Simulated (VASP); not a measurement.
## LaAs (strained measured structure): one PBE single-point calculation in two programs

```yaml
crystal:
  lattice:
    - [0.00000, 3.24441, 3.10203]
    - [3.10203, 0.00000, 3.10203]
    - [3.10203, 3.24441, 0.00000]
  atoms:
    - { symbol: La, position: [0.50000, 0.50000, 0.50000] }
    - { symbol: As, position: [0.00000, 0.00000, 0.00000] }
```

The two codes use different PAW datasets and cutoffs. VASP's cell holds 16 valence electrons and the unnamed code's 26. The unnamed code's stress includes a Pulay correction; VASP's doesn't.

Cutoffs: 520 eV in VASP, 420 eV in the unnamed code. k meshes: 8×8×8 and 8×8×8.

```
                                                        VASP                            unnamed
gap between bands v and c  -0.12 eV (bands overlap: a metal)  -0.10 eV (bands overlap: a metal)
         least direct gap                            0.18 eV                            0.18 eV
                 pressure                           -2.7 GPa                           -2.6 GPa
```

Band v is the last that the valence electrons fill when counted band by band, and c is the next. Levels in eV from the top of v, the unnamed code:

```csv
point,v−1,v,c,c+1
Γ,0.00,0.00,1.33,1.65
X,-0.28,-0.28,-0.10,2.23
K,-1.24,-1.05,1.14,2.13
L,-1.70,-1.69,1.94,2.13
W,-1.43,-1.21,1.83,1.86
```

VASP:

| point | v−1 | v | c | c+1 |
| --- | --- | --- | --- | --- |
| Γ | 0.00 | 0.00 | 1.32 | 1.63 |
| X | -0.29 | -0.29 | -0.12 | 2.28 |
| K | -1.26 | -1.07 | 1.14 | 2.18 |
| L | -1.71 | -1.70 | 1.98 | 2.18 |
| W | -1.45 | -1.23 | 1.85 | 1.89 |

Timing: the PBE single point behind this (2 atoms in its input) took 58 s (wall time) on one MPI rank of Intel Xeon Platinum 8488C. Command: `mpirun -np 1 vasp_std`. The host was shared with other jobs.
